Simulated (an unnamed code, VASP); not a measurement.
# Cd (Cadmium) in two plane-wave programs

Wanted: the spread between two codes on one cell, functional and k mesh. The cell is taken from a series of VASP runs on this material, whose earlier steps may have relaxed, scaled or displaced it; both programs get it as it stands.

Main program and level: unnamed code; plane waves, with VASP 6.6.1 beside it; single point at PBEsol and electric field gradients at PBEsol.

## (1) The structure

It takes space group P6_3/mmc (No. 194, hexagonal). The conventional cell has a = 3.048 Å, b = 3.048 Å, c = 5.066 Å, α = 90.00°, β = 90.00°, γ = 120.00°. Nearest to Cd lie 12 Cd at 3.05 to 3.08 Å.

Structure file:

```xyz
2
Lattice="3.0481 0.0000 0.0000 -1.5241 2.6397 0.0000 0.0000 0.0000 5.0663" Properties=species:S:1:pos:R:3 pbc="T T T"
Cd    0.0000    1.7598    1.2666
Cd    1.5241    0.8799    3.7997
```

## (2) VASP: single point, PBEsol

A single point gives forces, pressure and levels at one fixed geometry, so differences don't come from the geometry; what else differs is listed under the comparison.

Lines of VASP's logs that name or quote its potential files are left out.

Contents of INCAR:

```
SYSTEM = Cd
PREC = Accurate
ENCUT = 400
EDIFF = 1E-06
NELM = 100
ISMEAR = -5
SIGMA = 0.2
LREAL = .FALSE.
ALGO = Normal
GGA = PS
NBANDS = 24
LORBIT = 11
LWAVE = .FALSE.
LCHARG = .FALSE.
KPAR = 2
NEDOS = 2001
```

Contents of POSCAR:

```
Cd
1.0
    3.0481019652      0.0000000000      0.0000000000
   -1.5240509827      2.6397337353      0.0000000000
    0.0000000000      0.0000000000      5.0662830111
Cd
2
Direct
    0.3333333333      0.6666666667      0.2500000000
    0.6666666667      0.3333333333      0.7500000000
```

Contents of KPOINTS:

```
Automatic mesh
0
Gamma
11 11 6
0 0 0
```

PAW data sets: Cd (PBE family, release 64).

Launch:

```console
$ mpirun -np 2 vasp_std
```

Numbers of over 12 decimals in the logs are rounded to 6 here.

Log:

```text
[banner, memory and clock lines left out]
running    2 mpi-ranks, on    1 nodes
 distrk:  each k-point on    1 cores,    2 groups
 distr:  one band on    1 cores,    1 groups

 POSCAR found type information on POSCAR Cd
 POSCAR found :  1 types and       2 ions
|                                                                             |
|               ----> ADVICE to this user running VASP <----                  |
|                                                                             |
|     You enforced a specific xc type in the INCAR file but a different       |
|     [... a line on the potential file left out ...]
|     I HOPE YOU KNOW WHAT YOU ARE DOING!                                     |
|                                                                             |

 LDA part: xc-table for (Slater+PW92), standard interpolation
 POSCAR, INCAR and KPOINTS ok, starting setup
 FFT: planning ... GRIDC
 FFT: planning ... GRID_SOFT
 FFT: planning ... GRID
 WAVECAR not read
 entering main loop
       N       E                     dE             d eps       ncg     rms          rms(c)
DAV:   1     0.164307760663E+03    0.16431E+03   -0.10769E+04  3104   0.827E+02
DAV:   2     0.160923340749E+01   -0.16270E+03   -0.15551E+03  3624   0.261E+02
DAV:   3    -0.256448225867E+01   -0.41737E+01   -0.41690E+01  3600   0.468E+01
DAV:   4    -0.257131728492E+01   -0.68350E-02   -0.68415E-02  3504   0.190E+00
DAV:   5    -0.257133795085E+01   -0.20666E-04   -0.20694E-04  3696   0.997E-02    0.504E+00
DAV:   6    -0.239475320367E+01    0.17658E+00   -0.29402E-01  3664   0.627E+00    0.400E+00
DAV:   7    -0.238128725886E+01    0.13466E-01   -0.23995E-02  3616   0.137E+00    0.206E+00
DAV:   8    -0.237916355694E+01    0.21237E-02   -0.34976E-03  3224   0.593E-01    0.952E-02
DAV:   9    -0.237918176352E+01   -0.18207E-04   -0.86916E-06  3760   0.228E-02    0.434E-02
DAV:  10    -0.237919704821E+01   -0.15285E-04   -0.11466E-05  3256   0.298E-02    0.404E-03
DAV:  11    -0.237919656585E+01    0.48237E-06   -0.13318E-07  1800   0.338E-03
   1 F= -.23791966E+01 E0= -.23791966E+01  d E =0.000000E+00
|                                                                             |
|           W    W    AA    RRRRR   N    N  II  N    N   GGGG   !!!           |
|           W    W   A  A   R    R  NN   N  II  NN   N  G    G  !!!           |
|           W    W  A    A  R    R  N N  N  II  N N  N  G       !!!           |
|           W WW W  AAAAAA  RRRRR   N  N N  II  N  N N  G  GGG   !            |
|           WW  WW  A    A  R   R   N   NN  II  N   NN  G    G                |
|           W    W  A    A  R    R  N    N  II  N    N   GGGG   !!!           |
|                                                                             |
|     Tetrahedron method does not include variations of the Fermi             |
|     occupations, so forces and stress will be inaccurate. We suggest        |
|     using a different smearing scheme ISMEAR = 1 or 2 for metals in         |
|     relaxations.                                                            |
|                                                                             |
```

Parts of OUTCAR (step 2):

```text
ion  position               nearest neighbor table
   1  0.333  0.667  0.250-   2 3.08   2 3.08   2 3.08   2 3.08   2 3.08   2 3.08
   2  0.667  0.333  0.750-   1 3.08   1 3.08   1 3.08   1 3.08   1 3.08   1 3.08

  LATTYP: Found a hexagonal cell.
 ALAT       =     3.0481019652
 C/A-ratio  =     1.6621107394

 Subroutine GETGRP returns: Found 24 space group operations
 (whereof 12 operations were pure point group operations)

The static configuration has the point symmetry D_3d.
 The point group associated with its full space group is D_6h.

 Found     64 irreducible k-points:

   k-points           NKPTS =     64   k-points in BZ     NKDIM =     64   number of bands    NBANDS=     24

   dimension x,y,z NGX =    20 NGY =   20 NGZ =   36
   dimension x,y,z NGXF=    40 NGYF=   40 NGZF=   72

   ENCUT  =  400.0 eV  29.40 Ry    5.42 a.u.   4.97  4.97  8.26*2*pi/ulx,y,z

   NELECT =      24.0000    total number of electrons

 k-points in reciprocal lattice and weights: Automatic mesh
   0.00000000  0.00000000  0.00000000       0.001
   0.09090909  0.00000000  0.00000000       0.008
   0.18181818  0.00000000  0.00000000       0.008
   0.27272727 -0.00000000  0.00000000       0.008
   0.36363636  0.00000000  0.00000000       0.008
   0.45454545  0.00000000  0.00000000       0.008
   0.09090909  0.09090909  0.00000000       0.008
   0.18181818  0.09090909  0.00000000       0.017
   0.27272727  0.09090909  0.00000000       0.017
[...]
0.27272727  0.27272727  0.50000000       0.008
   0.36363636  0.27272727  0.50000000       0.008

 average (electrostatic) potential at core
       1 -39.0061       2 -39.0061

 E-fermi :   3.3077

 k-point     1 :       0.0000    0.0000    0.0000
  band No.  band energies     occupation
    ...
      9      -5.7399      2.00000
     10      -5.2306      2.00000
     11      -5.2306      2.00000
     12       0.4299      2.00000
     13       1.7132      2.25168
     14      16.5492      0.00000
     15      16.5492      0.00000
     16      16.7583      0.00000
     17      17.6783      0.00000
     18      18.3832      0.00000
    ...

 k-point     2 :       0.0909    0.0000    0.0000
  band No.  band energies     occupation
    ...
      9      -5.7731      2.00000
     10      -5.3356      2.00000
     11      -5.2191      2.00000
     12       0.7576      2.00000
     13       1.8217      2.17785
     14      13.9721      0.00000
     15      15.2555      0.00000
     16      16.3200      0.00000
     17      17.9375      0.00000
     18      18.9536      0.00000
    ...

 k-point     3 :       0.1818    0.0000    0.0000
  band No.  band energies     occupation
    ...
      9      -5.5404      2.00000
     10      -5.2551      2.00000
     11      -5.1957      2.00000
     12       1.6505      2.00000
     13       2.1766      1.84830
     14      10.6111      0.00000
     15      13.5346      0.00000
     16      15.7671      0.00000
     17      16.5880      0.00000
     18      16.7238      0.00000
    ...

  Total       -0.1228972     -0.1228972      0.2209475      0.0000000      0.0000000      0.0000000
  in kB       -4.8302941     -4.8302941      8.6840176      0.0000000      0.0000000      0.0000000
  external PRESSURE =      -0.3255235 kB  Pullay stress =       0.0000000 kB

  energy-cutoff  :      400.00
  volume of cell :       40.76
      direct lattice vectors                 reciprocal lattice vectors
     3.048101965  0.000000000  0.000000000     0.328073014  0.189413043  0.000000000
    -1.524050983  2.639733735  0.000000000     0.000000000  0.378826086  0.000000000
     0.000000000  0.000000000  5.066283011     0.000000000  0.000000000  0.197383367

 POSITION                                       TOTAL-FORCE (eV/Angst)
 -----------------------------------------------------------------------------------
     -0.00000      1.75982      1.26657        -0.000000     -0.000000      0.000000
      1.52405      0.87991      3.79971         0.000000      0.000000      0.000000
 -----------------------------------------------------------------------------------
    total drift:                               -0.000000      0.000000     -0.000000

  FREE ENERGIE OF THE ION-ELECTRON SYSTEM (eV)
  ---------------------------------------------------
  free  energy   TOTEN  =        -2.3791965658 eV

  energy  without entropy=       -2.3791965658  energy(sigma->0) =       -2.37919657

 total charge
# of ion       s       p       d       tot
------------------------------------------
    1        0.516   0.334   9.477  10.327
    2        0.516   0.334   9.477  10.327
--------------------------------------------------
tot          1.032   0.668  18.953  20.654

[... 3 further parts left out ...]
```

With tetrahedra the forces and stress of a metal are not exact derivatives of the energy.

## (3) the unnamed code: single point, PBEsol

The unnamed code runs on its default PAW (the set named soft_2) files.

The same cell, functional, mesh and smearing now go to the unnamed code, which takes its cutoff from its data sets.

Contents of input.yaml:

```yaml
crystal:
  lattice:
    - [3.0481019652, 0.0, 0.0]
    - [-1.5240509827, 2.6397337353, 0.0]
    - [0.0, 0.0, 5.0662830111]
  atoms:
    - { symbol: Cd, position: [0.3333333333, 0.6666666667, 0.25] }
    - { symbol: Cd, position: [0.6666666667, 0.3333333333, 0.75] }
hamiltonian:
  xc: pbesol
  pseudopotentials: { kind: paw }
kpoints:
  mp_grid: { grid: [11, 11, 6] }
scf:
  occupations: { method: tetrahedron }
output:
  forces: true
  stress: true
  write_density: true
  write_potential: true
  elf: true
  volumetric_format: npy
```

Launch:

```console
$ dft run input.yaml --threads 2 --pin off --max-ram 4608MiB --backend cpu --events-out ev --progress --plain --runs-dir out
```

Log:

```text
Warning: output.forces, output.stress, relax.cell or npt_langevin: where a Kohn–Sham band that disperses or a degenerate level is filled in part under the method tetrahedron, the forces or the stress that this run publishes need not agree with its energy (scf.occupations.method in the input reference, under Limitations); prefer a smearing scheme for the forces or the stress
Engine: dft, aarch64-unknown-linux-gnu
Pseudopotentials: kind: paw
Pseudopotential: Cd, paw, valence charge 20, recommended cutoff 420 eV (normal), Cd.paw
Functional definition: PBEsol
  exchange = pbesol_x
  correlation = pbesol_c
Crystal: 2 atoms, lattice volume = 40.764 Å³
Basis set: ecut = 420 eV, 785 PW (Γ), exchange–correlation on 48×48×72 points (8 copies of the dense FFT grid, shifted against one another)
Bands: 24, of which v1, the nominal top of the filled ones, is band 20 counted from 1 (19 counted from 0)
Symmetry: 24 space group operations
Space group: P63/mmc (ITA 194), of the structure as read, at distance tolerance 3.4e-5 Å
k-points: 64 of 726
Non-local potential: Cd, projectors of the file, l = 0: 3, l = 1: 2, l = 2: 2, l = 3: 1
PAW form: soft (Blöchl's): semilocal exchange-correlation on the pseudo side does not see the compensation charge
PAW frozen core: Cd, regenerated for the run's functional, and the local potential with it (the file was generated under x = pbe(κ = 0.804, μ = 0.219515), c = pbe(β = 0.066725))
PAW one-centre angular grid: Cd, 590 points (default); XC on 64 Gauss nodes
Initial density: superposition of atomic densities (neutral atoms: chi_scale 0, normalization atom), corrected by the library's trained network
Initial wavefunctions: pseudopotential atomic-orbital guess
Functional: x = pbesol(κ = 0.804, μ = 0.123457), c = pbesol(β = 0.046)
SCF iter   1: F=—  HF=-16368.105647 eV  |F-HF|=—  |Δ(HF+E_count)|=         —  Δρ=6.44e-3  dr2=1.47e-2  ethr=1.77e-3  ⟨swp⟩=5.2  Hψ=6067  notcnv=0
preconditioner: auto → Kerker (q_TF=auto, 2.720 Å⁻¹)  [metal: no gap  n_scr=22 (ndim 8)  ℏωp=28.5 eV  f_vac=0.000]
SCF iter   2: F=—  HF=-16368.102100 eV  |F-HF|=—  |Δ(HF+E_count)|=   3.55e-3  Δρ=2.05e-3  dr2=1.85e-3  ethr=3.68e-5  ⟨swp⟩=2.7  Hψ=3236  notcnv=0
SCF iter   3: F=—  HF=-16368.101695 eV  |F-HF|=—  |Δ(HF+E_count)|=   4.04e-4  Δρ=7.45e-4  dr2=1.86e-4  ethr=4.62e-6  ⟨swp⟩=2.0  Hψ=2559  notcnv=0
SCF iter   4: F=—  HF=-16368.101733 eV  |F-HF|=—  |Δ(HF+E_count)|=   3.76e-5  Δρ=1.37e-4  dr2=5.83e-6  ethr=4.66e-7  ⟨swp⟩=2.0  Hψ=2536  notcnv=0
SCF iter   5: F=—  HF=-16368.101741 eV  |F-HF|=—  |Δ(HF+E_count)|=   8.36e-6  Δρ=2.42e-5  dr2=2.29e-7  ethr=1.46e-8  ⟨swp⟩=2.7  Hψ=2480  notcnv=0
SCF iter   6: F=-16368.101745 eV  HF=-16368.101745 eV  |F-HF|=1.40e-9  |Δ(HF+E_count)|=   3.50e-6  Δρ=4.17e-6  dr2=5.47e-9  ethr=2.50e-10  ⟨swp⟩=6.5  Hψ=7880  notcnv=0
SCF 1 converged in 6 iterations: F = -16368.101745 eV  dr2 = 5.47e-9
  greatest PAW one-centre occupation: 1.000 electrons in one spin orbital (limit 2), on the Cd atom at site 1 (counted from 0), in its partial waves of l = 0
SCF converged after 6 iterations
Stability not checked: this state was not tested for a lower state beside it, because cold or Methfessel-Paxton smearing, or corrected tetrahedra, fill the levels in a way that the test cannot read (fill_not_monotonic; see scf.lower_state_search)
Free energy (F): -16368.101745 eV
Harris-Foulkes:  -16368.101745 eV  (|F-HF|=1.40e-9)
Internal energy: -16368.101713 eV  (E = F + TS)
E sigma→0 (E₀):  -16368.101745 eV
Entropy (-TS):   -0.000032 eV (-0.016 meV/atom)
Fermi energy:    15.722661 eV
--- Per-component energies (eV) ---
  E_band       = -752.426436
  E_kinetic    = 1010.099431
  E_local      = -5650.426824  (includes V_loc(G=0)·N_el)
  E_nonlocal   = 70.348342
  E_hartree    = 2668.132792
  E_xc         = -352.264266
  E_vxc        = -443.895674  (∫ρ·V_xc dr)
  E_paw        = -8024.890906  (= ΣΔE_a)
  E_vpaw       = -1074.816775  (= ΣTr[D̂ρ^β])
  E_aug_tail   = 0.000024  (compensation charges beyond the density's cutoff)
  E_ewald      = -6089.784225
  E_core_change = 0.683919  (= ΣΔE_core)
  E_smearing   = -0.000032  (= −TS)
  E_closure    = 0.000000  (closes the sum)
  Σ components = -16368.101745   (vs F -16368.101745, Δ=0.00e0)
--- Forces (eV/Å), atoms counted from 1 ---
  atom   1  Cd     0.00000000     0.00000000     0.00000000
  atom   2  Cd    -0.00000000    -0.00000000    -0.00000000
  max |Σ_I F_I| component: 1.85e-17 eV/Å
--- Stress (GPa, compression-positive) ---
        0.043043       0.000000      -0.000000
        0.000000       0.043043       0.000000
       -0.000000       0.000000       1.428394
  P = ⅓ Tr σ = 0.5048 GPa (5.048 kbar)
--- Band table (eV; the first three rows and the last of 64) ---
  k-point 0: bands = [... 16 lower, 6.6823, 7.1928, 7.1928, 12.8514, 14.1390, 28.5487, 28.7974, 28.7974]
  k-point 1: bands = [... 16 lower, 6.7478, 7.1766, 7.1766, 11.2615, 16.0521, 27.8223, 28.6154, 28.9361]
  k-point 2: bands = [... 16 lower, 7.0808, 7.1213, 7.1213, 9.5099, 18.7657, 24.8703, 28.6052, 29.2955]
  k-point 63: bands = [... 16 lower, 7.2270, 7.2270, 15.5734, 15.5734, 16.4373, 16.4373, 18.3079, 18.3079]
```

Elapsed: 3.3 s, on 2 threads of Arm Neoverse N1, shared host; peak memory 0.33 GiB; 5.8 s of CPU time.

The run ends at a pressure of 0.50 GPa.

## (4) Comparison

Known differences besides the potentials themselves: the data sets hold 40 valence electrons in the unnamed code (default PAW (the set named soft_2) files) and 24 in VASP; the cutoff is 420 eV in the unnamed code and 400 eV in VASP; the unnamed code makes its cores anew for this functional, VASP keeps those of its PBE data sets; VASP leaves aspherical gradient terms in its spheres out (LASPH is not set), the unnamed code keeps them. Total energies have different zeros and are not compared.

The two programs side by side:

```
      quantity  unnamed  VASP  difference
pressure (GPa)    0.50  -0.03       +0.54
```

[end of part 1 of 2]

[Lines on the potential files, build, host, timing and source positions are cut from VASP's logs without a mark.]

[Logs are printed without paths, hosts, clocks, repeated set-up lines and the standing remarks that a program may print on its own settings, such as how far it seeks lower states.]

[Hosts, paths, dates, database ids (printed as entryN), source tags and the programs' standing remarks are cut or masked in the printed files.]
